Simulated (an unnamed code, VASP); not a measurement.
# Cross-check of NiI2 between VASP and the unnamed code, part 3 of 3

Wanted: the spread between two codes on one cell, functional and k mesh. The cell is taken from a series of VASP runs on this material, whose earlier steps may have relaxed, scaled or displaced it; both programs get it as it stands.

VASP 6.6.1 and the unnamed code.

So far. Step 3 (VASP: band structure, r2SCAN): The path was typed for another setting of this lattice: F, F1, X, X1 and Y lie outside the first zone, so these labels don't mark the standard points and true extrema may be missed. Step 4 (Side by side): The forces differ by 5.3 meV/Å r.m.s., which is 1.5 % of the r.m.s. force of 0.36 eV/Å (both taken over all components). The unnamed code's pressure holds a Pulay correction of 0.06 GPa; VASP's holds none.

## 6. VASP: band structure, r2SCAN, DFT+U

Level of this step: r2SCAN, DFT+U (Ni d 3.1 eV), spin-polarised from an antiferromagnetic start; plane waves and PAW (I, Ni) (VASP).

The same cell, functional, mesh and smearing now go to VASP, with its own data sets and cutoff.

Contents of INCAR:

```
SYSTEM = NiI2
PREC = Accurate
ENCUT = 350
EDIFF = 1E-06
NELM = 100
ISMEAR = 0
SIGMA = 0.03
LREAL = .FALSE.
ALGO = Normal
METAGGA = R2SCAN
LASPH = .TRUE.
NBANDS = 43
ISPIN = 2
MAGMOM = 0 0 0 0 1 -1
LDAU = .TRUE.
LDAUTYPE = 2
LDAUL = -1 2
LDAUU = 0 3.1
LDAUJ = 0 0
LDAUPRINT = 1
LMAXMIX = 4
LORBIT = 11
LWAVE = .FALSE.
LCHARG = .FALSE.
KPAR = 8
```

Contents of POSCAR:

```
NiI2
1.0
    1.9640000463      1.1339159554      6.6028330000
   -1.9640000463      1.1339159554      6.6028330000
    0.0000000000     -4.5356638218     13.2056660000
I Ni
4 2
Direct
    0.7395384500      0.7395384500      0.3697692250
    0.7395384500      0.7395384500      0.8697692250
    0.2604615500      0.2604615500      0.1302307750
    0.2604615500      0.2604615500      0.6302307750
    0.0000000000      0.0000000000      0.0000000000
    0.0000000000      0.0000000000      0.5000000000
```

Contents of KPOINTS:

```
Automatic mesh
0
Gamma
6 6 4
0 0 0
```

Contents of KPOINTS_OPT:

```
Line mode
8
Line-mode
Reciprocal
  0.00000000   0.00000000   0.00000000 GAMMA
  0.50000000   0.50000000   0.00000000 Y

  0.50000000   0.50000000   0.00000000 Y
 -0.25562949  -0.25562949  -1.79543934 F

 -0.25562949  -0.25562949  -1.79543934 F
  0.50000000   0.50000000   0.50000000 L

  0.50000000   0.50000000   0.50000000 L
  0.73525411   0.26474589   0.50000000 I

  0.26474589  -0.26474589   0.50000000 I1
  0.00000000   0.00000000   0.50000000 Z

  0.00000000   0.00000000   0.50000000 Z
  1.25562949   1.25562949   2.79543934 F1

  0.50000000   0.50000000   0.00000000 Y
  0.65683607   0.34316393   0.00000000 X1

  0.34316393  -0.34316393   0.00000000 X
  0.00000000   0.00000000   0.00000000 GAMMA

  0.00000000   0.00000000   0.00000000 GAMMA
  0.50000000   0.00000000   0.00000000 N

  0.50000000   0.00000000   0.50000000 M
  0.00000000   0.00000000   0.00000000 GAMMA
```

The projector-augmented-wave data sets are I and Ni (PBE family, release 64).

On the command line:

```console
$ mpirun -np 8 vasp_std
```

Numbers of over 12 decimals in the logs are rounded to 6 here.

What it wrote:

```text
[banner, memory and clock lines left out]
running    8 mpi-ranks, on    1 nodes
[...]
[... a notice as in an earlier step ...]

 [... a notice as in an earlier step ...]

 LDA part: xc-table for (None), standard interpolation
 POSCAR, INCAR and KPOINTS ok, starting setup
[...]
entering main loop
       N       E                     dE             d eps       ncg     rms          rms(c)
DAV:   1     0.181369861451E+03    0.18137E+03   -0.14733E+04  8092   0.761E+02
DAV:   2    -0.977070543310E+02   -0.27908E+03   -0.25732E+03  8905   0.204E+02
DAV:   3    -0.126389725695E+03   -0.28683E+02   -0.27830E+02  9791   0.772E+01
DAV:   4    -0.127191447547E+03   -0.80172E+00   -0.80032E+00  9813   0.138E+01
[...]
DAV:  15    -0.121743805667E+03   -0.33784E-05   -0.79134E-06  9738   0.471E-02    0.115E-02
DAV:  16    -0.121743807847E+03   -0.21801E-05   -0.36978E-06  8588   0.952E-03    0.679E-03
DAV:  17    -0.121743807646E+03    0.20147E-06   -0.65922E-07  4645   0.131E-02
   1 F= -.12174381E+03 E0= -.12174381E+03  d E =-.623847E-20  mag=     0.0000
 Start KPOINTS_OPT (optional k-point list driver)
k-point batch [1-47\80]
       N       E                     dE             ncg
DAV:   1     0.137511890703E+05   -0.10154E+05     8084
DAV:   2     0.392794088919E+03   -0.13358E+05     8789
DAV:   3    -0.106340664494E+04   -0.14562E+04     9865
DAV:   4    -0.110348057393E+04   -0.40074E+02    10012
DAV:   5    -0.110463001718E+04   -0.11494E+01    11615
DAV:   6    -0.110464138605E+04   -0.11369E-01    10109
DAV:   7    -0.110464176314E+04   -0.37708E-03    12127
DAV:   8    -0.110464176511E+04   -0.19736E-05     7178
DAV:   9    -0.110464176547E+04   -0.35555E-06     6693
k-point batch [48-80\80]
       N       E                     dE             ncg
DAV:   1     0.178843985290E+05   -0.11681E+05     5676
DAV:   2     0.861367540905E+04   -0.92707E+04     6251
DAV:   3     0.761933126688E+04   -0.99434E+03     6939
DAV:   4     0.759241640195E+04   -0.26915E+02     6898
DAV:   5     0.759156541341E+04   -0.85099E+00     8113
DAV:   6     0.759155704247E+04   -0.83709E-02     6918
DAV:   7     0.759155677072E+04   -0.27174E-03     8503
DAV:   8     0.759155676932E+04   -0.14033E-05     4870
DAV:   9     0.759155676908E+04   -0.23472E-06     4537
```

OUTCAR, selected parts (step 6):

```text
  Total        3.8338344      3.7926921      6.0000122      0.0000000     -0.0013334      0.0000000
  in kB       34.8104804     34.4369157     54.4789581      0.0000000     -0.0121074      0.0000000
  external PRESSURE =      41.2421181 kB  Pullay stress =       0.0000000 kB

 POSITION                                       TOTAL-FORCE (eV/Angst)
 -----------------------------------------------------------------------------------
      0.00000     -0.00000     14.64915        -0.000000      0.000318      0.994004
      0.00000     -2.26783     21.25198        -0.000000      0.000318      0.994004
      0.00000     -0.00000      5.15935        -0.000000     -0.000318     -0.994004
      0.00000     -2.26783     11.76219        -0.000000     -0.000318     -0.994004
      0.00000      0.00000      0.00000         0.000000      0.000000     -0.000000
      0.00000     -2.26783      6.60283         0.000000      0.000000     -0.000000
 -----------------------------------------------------------------------------------
    total drift:                               -0.000000     -0.000000     -0.000000

  FREE ENERGIE OF THE ION-ELECTRON SYSTEM (eV)
  ---------------------------------------------------
  free  energy   TOTEN  =      -121.7438076458 eV

  energy  without entropy=     -121.7438076458  energy(sigma->0) =     -121.74380765

 magnetization (x)
# of ion       s       p       d       tot
------------------------------------------
    1       -0.004  -0.052  -0.000  -0.056
    2        0.004   0.052   0.000   0.056
    3        0.004   0.052   0.000   0.056
    4       -0.004  -0.052  -0.000  -0.056
    5        0.006   0.001   1.518   1.526
    6       -0.006  -0.001  -1.518  -1.526
--------------------------------------------------
tot          0.000   0.000   0.000   0.000

[... 2 parts as in an earlier step ...]

[... 1 further part left out ...]
[key lines of the parts left out:]
E-fermi :   4.2985
```

The run ends at a pressure of 4.12 GPa, with forces up to 0.99 eV/Å.

## 7. Side by side

What differs besides the data sets and the points named for the pairs above, as far as they apply: U acts on the PAW sphere in VASP and on atomic orbitals in the unnamed code, so only states and trends compare. Total energies have different zeros and are not compared.

Compared:

```
                                        quantity  unnamed  VASP  difference
                                  pressure (GPa)    4.46   4.12       +0.34
pressure without the unnamed code's Pulay correction (GPa)    4.40   4.12       +0.28
                              moment on Ni5 (μB)    1.51   1.53       -0.02
                              moment on Ni6 (μB)   -1.51  -1.53       +0.02
                               moment on I1 (μB)   -0.05  -0.06        0.00
                               moment on I2 (μB)    0.05   0.06        0.00
                               moment on I3 (μB)    0.05   0.06        0.00
                               moment on I4 (μB)   -0.05  -0.06        0.00
```

Forces (eV/Å; atoms numbered as in POSCAR):

```
atom       unnamed x, y, z          VASP x, y, z
  I1   0.000, 0.000, 1.016   0.000, 0.000, 0.994
  I2   0.000, 0.000, 1.016   0.000, 0.000, 0.994
  I3  0.000, 0.000, -1.016  0.000, 0.000, -0.994
  I4  0.000, 0.000, -1.016  0.000, 0.000, -0.994
 Ni5   0.000, 0.000, 0.000   0.000, 0.000, 0.000
 Ni6   0.000, 0.000, 0.000   0.000, 0.000, 0.000
```

The forces differ by 10 meV/Å r.m.s., which is 2.2 % of the r.m.s. force of 0.47 eV/Å (both taken over all components). The unnamed code's pressure holds a Pulay correction of 0.06 GPa; VASP's holds none.

## 8. VASP: band structure, LDA, DFT+U

A single point gives forces, pressure and levels at one fixed geometry, so differences don't come from the geometry; what else differs is listed under the comparison.

Contents of INCAR:

```
SYSTEM = NiI2
PREC = Accurate
ENCUT = 350
EDIFF = 1E-06
NELM = 100
ISMEAR = 0
SIGMA = 0.03
LREAL = .FALSE.
ALGO = Normal
GGA = CA
NBANDS = 43
ISPIN = 2
MAGMOM = 0 0 0 0 1 1
LDAU = .TRUE.
LDAUTYPE = 2
LDAUL = -1 2
LDAUU = 0 6.2
LDAUJ = 0 0
LDAUPRINT = 1
LASPH = .TRUE.
LMAXMIX = 4
LORBIT = 11
LWAVE = .FALSE.
LCHARG = .FALSE.
KPAR = 8
```

POSCAR is that of step 6.

KPOINTS is that of step 6.

KPOINTS_OPT is that of step 6.

Potentials, in the order of the species: I and Ni (LDA family, release 64).

On the command line:

```console
$ mpirun -np 8 vasp_std
```

What it wrote:

```text
[banner, memory and clock lines left out]
running    8 mpi-ranks, on    1 nodes
[...]
[... a notice as in an earlier step ...]

 LDA part: xc-table for (Slater(with rela. corr.)+CA(PZ))
 , standard interpolation
 POSCAR, INCAR and KPOINTS ok, starting setup
[...]
entering main loop
       N       E                     dE             d eps       ncg     rms          rms(c)
DAV:   1     0.289011282374E+03    0.28901E+03   -0.14657E+04  8092   0.748E+02
DAV:   2     0.163693052773E+02   -0.27264E+03   -0.25347E+03  8908   0.201E+02
DAV:   3    -0.133470749010E+02   -0.29716E+02   -0.28985E+02  9700   0.793E+01
DAV:   4    -0.142659637274E+02   -0.91889E+00   -0.91756E+00  9951   0.146E+01
[...]
DAV:  16    -0.164404699725E+02   -0.63647E-05   -0.14668E-05  9789   0.434E-02    0.383E-02
DAV:  17    -0.164404714423E+02   -0.14698E-05   -0.10937E-05 10333   0.192E-02    0.116E-02
DAV:  18    -0.164404723777E+02   -0.93535E-06   -0.18722E-06  8368   0.253E-02
   1 F= -.16440472E+02 E0= -.16440472E+02  d E =-.187955E-15  mag=     4.0000
 Start KPOINTS_OPT (optional k-point list driver)
k-point batch [1-47\80]
       N       E                     dE             ncg
DAV:   1     0.131671666063E+05   -0.10738E+05     8100
DAV:   2     0.438706108351E+03   -0.12728E+05     8862
DAV:   3    -0.992525747150E+03   -0.14312E+04     9790
DAV:   4    -0.103522873209E+04   -0.42703E+02     9988
DAV:   5    -0.103635860327E+04   -0.11299E+01    11212
DAV:   6    -0.103638033750E+04   -0.21734E-01    10090
DAV:   7    -0.103638099475E+04   -0.65725E-03    11791
DAV:   8    -0.103638100319E+04   -0.84402E-05     7365
DAV:   9    -0.103638100375E+04   -0.56184E-06     6815
k-point batch [48-80\80]
       N       E                     dE             ncg
DAV:   1     0.174960207221E+05   -0.12069E+05     5684
DAV:   2     0.866442174971E+04   -0.88316E+04     6267
DAV:   3     0.767883736395E+04   -0.98558E+03     6909
DAV:   4     0.764986992266E+04   -0.28967E+02     6892
DAV:   5     0.764910649758E+04   -0.76343E+00     7636
DAV:   6     0.764908705479E+04   -0.19443E-01     7098
DAV:   7     0.764908651225E+04   -0.54254E-03     8083
DAV:   8     0.764908650422E+04   -0.80259E-05     5054
DAV:   9     0.764908650362E+04   -0.60942E-06     4705
```

OUTCAR, selected parts (step 8):

```text
  Total       -2.1173038     -2.1486613      0.6513195      0.0000000      0.0006023      0.0000000
  in kB      -19.2247115    -19.5094321      5.9138564      0.0000000      0.0054691      0.0000000
  external PRESSURE =     -10.9400957 kB  Pullay stress =       0.0000000 kB

 POSITION                                       TOTAL-FORCE (eV/Angst)
 -----------------------------------------------------------------------------------
      0.00000     -0.00000     14.64915         0.000000      0.000156      0.314471
      0.00000     -2.26783     21.25198         0.000000      0.000156      0.314471
      0.00000     -0.00000      5.15935         0.000000     -0.000156     -0.314471
      0.00000     -2.26783     11.76219         0.000000     -0.000156     -0.314471
      0.00000      0.00000      0.00000         0.000000      0.000000      0.000000
      0.00000     -2.26783      6.60283         0.000000      0.000000      0.000000
 -----------------------------------------------------------------------------------
    total drift:                               -0.000000     -0.000000     -0.000000

  FREE ENERGIE OF THE ION-ELECTRON SYSTEM (eV)
  ---------------------------------------------------
  free  energy   TOTEN  =       -16.4404723777 eV

  energy  without entropy=      -16.4404723777  energy(sigma->0) =      -16.44047238

 magnetization (x)
# of ion       s       p       d       tot
------------------------------------------
    1        0.010   0.173   0.001   0.184
    2        0.010   0.173   0.001   0.184
    3        0.010   0.173   0.001   0.184
    4        0.010   0.173   0.001   0.184
    5        0.003   0.003   1.431   1.436
    6        0.003   0.003   1.431   1.436
--------------------------------------------------
tot          0.044   0.696   2.868   3.608

[... 2 parts as in an earlier step ...]

[... 1 further part left out ...]
[key lines of the parts left out:]
E-fermi :   4.3168
```

The run ends at a pressure of -1.09 GPa, with forces up to 0.31 eV/Å.

## 9. The unnamed code: band structure, LDA, DFT+U

The same cell, functional (in two slightly different forms), mesh and smearing now go to the unnamed code, which takes its cutoff from its data sets.

The cell is taken from a series of VASP runs on this material, whose earlier steps may have relaxed, scaled or displaced it; both programs get it as it stands.

Contents of input.yaml:

```yaml
crystal:
  lattice:
    - [1.9640000463, 1.1339159554, 6.602833]
    - [-1.9640000463, 1.1339159554, 6.602833]
    - [0.0, -4.5356638218, 13.205666]
  atoms:
    - { symbol: I, position: [0.73953845, 0.73953845, 0.369769225] }
    - { symbol: I, position: [0.73953845, 0.73953845, 0.869769225] }
    - { symbol: I, position: [0.26046155, 0.26046155, 0.130230775] }
    - { symbol: I, position: [0.26046155, 0.26046155, 0.630230775] }
    - { symbol: Ni, position: [0.0, 0.0, 0.0], spin: 1.0 }
    - { symbol: Ni, position: [0.0, 0.0, 0.5], spin: 1.0 }
hamiltonian:
  xc: lda
  pseudopotentials: { kind: paw }
  hubbard: { sites: [{ species: Ni, l: d, u_eff: 6.2 }] }
magnetization:
  spin_polarized: true
kpoints:
  mp_grid: { grid: [6, 6, 4] }
  band_path:
    path:
      - [0.0, 0.0, 0.0]
      - [0.14286, 0.14286, 0.0]
      - [0.35714, 0.35714, 0.0]
      - [0.5, 0.5, 0.0]
      - [0.28411, 0.28411, -0.51298]
      - [-0.03974, -0.03974, -1.28246]
      - [-0.25563, -0.25563, -1.79544]
      - [0.06821, 0.06821, -0.81168]
      - [0.28411, 0.28411, -0.15584]
      - [0.5, 0.5, 0.5]
      - [0.60082, 0.39918, 0.5]
      - [0.66804, 0.33196, 0.5]
      - [0.26475, -0.26475, 0.5]
      - [0.15128, -0.15128, 0.5]
      - [0.03782, -0.03782, 0.5]
      - [0.0, 0.0, 0.5]
      - [0.53813, 0.53813, 1.48376]
      - [1.07625, 1.07625, 2.46752]
      - [0.52241, 0.47759, 0.0]
      - [0.56722, 0.43278, 0.0]
      - [0.63443, 0.36557, 0.0]
      - [0.29414, -0.29414, 0.0]
      - [0.19609, -0.19609, 0.0]
      - [0.04902, -0.04902, 0.0]
      - [0.07143, 0.0, 0.0]
      - [0.28571, 0.0, 0.0]
      - [0.42857, 0.0, 0.0]
      - [0.42857, 0.0, 0.42857]
      - [0.21429, 0.0, 0.21429]
      - [0.0, 0.0, 0.0]
    npoints: 1
scf:
  occupations: { method: gaussian, width: 0.03 }
  n_extra_bands: 12
output:
  forces: true
  stress: true
  eigenvalues: true
```

On the command line:

```console
$ dft run input.yaml --threads 4 --pin off --max-ram 9216MiB --backend cpu --events-out ev --progress --plain --runs-dir out
```

What it wrote:

```text
[...]
Crystal: 6 atoms, lattice volume = 176.455 Å³
Basis set: ecut = 420 eV, 3447 PW (Γ), FFT grids on a1−a2, a2, −a1−a2+a3
Bands: 64, of which v1, the nominal top of the filled ones, is band 52 counted from 1 (51 counted from 0)
Symmetry: 8 space group operations
[...]
k-points: 47 of 144
[...]
k-point 1 ↑: bands = [... 48 lower, 6.5762, 6.6696, 6.6975, 7.0969, 7.1228, 7.3323, 10.9893, 11.9890, ... 8 higher]
  k-point 2 ↑: bands = [... 48 lower, 5.9496, 5.9496, 6.9837, 6.9837, 7.2445, 7.2445, 11.5674, 11.5674, ... 8 higher]
  k-point 46 ↓: bands = [... 48 lower, 6.3959, 6.3959, 8.5025, 8.5025, 9.0964, 9.0964, 11.6025, 11.6025, ... 8 higher]
Occupation matrices written to <dir>
[key lines of the parts left out:]
SCF converged after 24 iterations
Magnetization: 4.0000 μB (54.0000 up, 50.0000 down)
Free energy (F): -40966.875750 eV
Fermi energy:    7.911472 eV
P = ⅓ Tr σ = -0.3066 GPa (-3.066 kbar)
```

It took 53 s on 4 threads of Arm Neoverse V1, shared host; peak memory 1.2 GiB.

## 10. Comparison

What differs besides the data sets and the points named for the pairs above, as far as they apply: the two LDA forms differ slightly; the cutoff is 420 eV in the unnamed code and 350 eV in VASP; VASP's log shows a relativistic correction to its local exchange, the unnamed code's none. Total energies have different zeros and are not compared.

The two programs side by side:

```
          quantity  unnamed  VASP  difference
    pressure (GPa)   -0.31  -1.09       +0.79
 total moment (μB)    4.00   4.00        0.00
moment on Ni5 (μB)    1.37   1.44       -0.06
moment on Ni6 (μB)    1.37   1.44       -0.06
 moment on I1 (μB)    0.18   0.18        0.00
 moment on I2 (μB)    0.18   0.18        0.00
 moment on I3 (μB)    0.18   0.18        0.00
 moment on I4 (μB)    0.18   0.18        0.00
```

Forces (eV/Å; atoms numbered as in POSCAR):

```
atom       unnamed x, y, z          VASP x, y, z
  I1   0.000, 0.000, 0.372   0.000, 0.000, 0.314
  I2   0.000, 0.000, 0.372   0.000, 0.000, 0.314
  I3  0.000, 0.000, -0.372  0.000, 0.000, -0.314
  I4  0.000, 0.000, -0.372  0.000, 0.000, -0.314
 Ni5   0.000, 0.000, 0.000   0.000, 0.000, 0.000
 Ni6   0.000, 0.000, 0.000   0.000, 0.000, 0.000
```

The forces differ by 27 meV/Å r.m.s., which is 18.2 % of the r.m.s. force of 0.15 eV/Å (both taken over all components).

## 11. What came out

```
difference in moment on Ni5 (band structure, r2SCAN)        : 0.028 μB
difference in moment on Ni5 (band structure, r2SCAN, DFT+U) : -0.016 μB
r.m.s. force difference (band structure, r2SCAN, DFT+U)     : 2.2 % of the r.m.s. force
difference in total moment (band structure, LDA, DFT+U)     : 0 μB
r.m.s. force difference (band structure, LDA, DFT+U)        : 27 meV/Å
difference in pressure (band structure, LDA, DFT+U)         : 0.79 GPa
```

**Reading.** The r.m.s. force difference is 27 meV/Å (band structure, LDA, DFT+U). 1 further run of this series is not shown here. How closely two codes agree says nothing of how well the functional describes the real material.

[Lines on the potential files, build, host, timing and source positions are cut from VASP's logs without a mark.]

[Logs are printed without paths, hosts, clocks, repeated set-up lines and the standing remarks that a program may print on its own settings, such as how far it seeks lower states.]

[Hosts, paths, dates, database ids (printed as entryN), source tags and the programs' standing remarks are cut or masked in the printed files.]
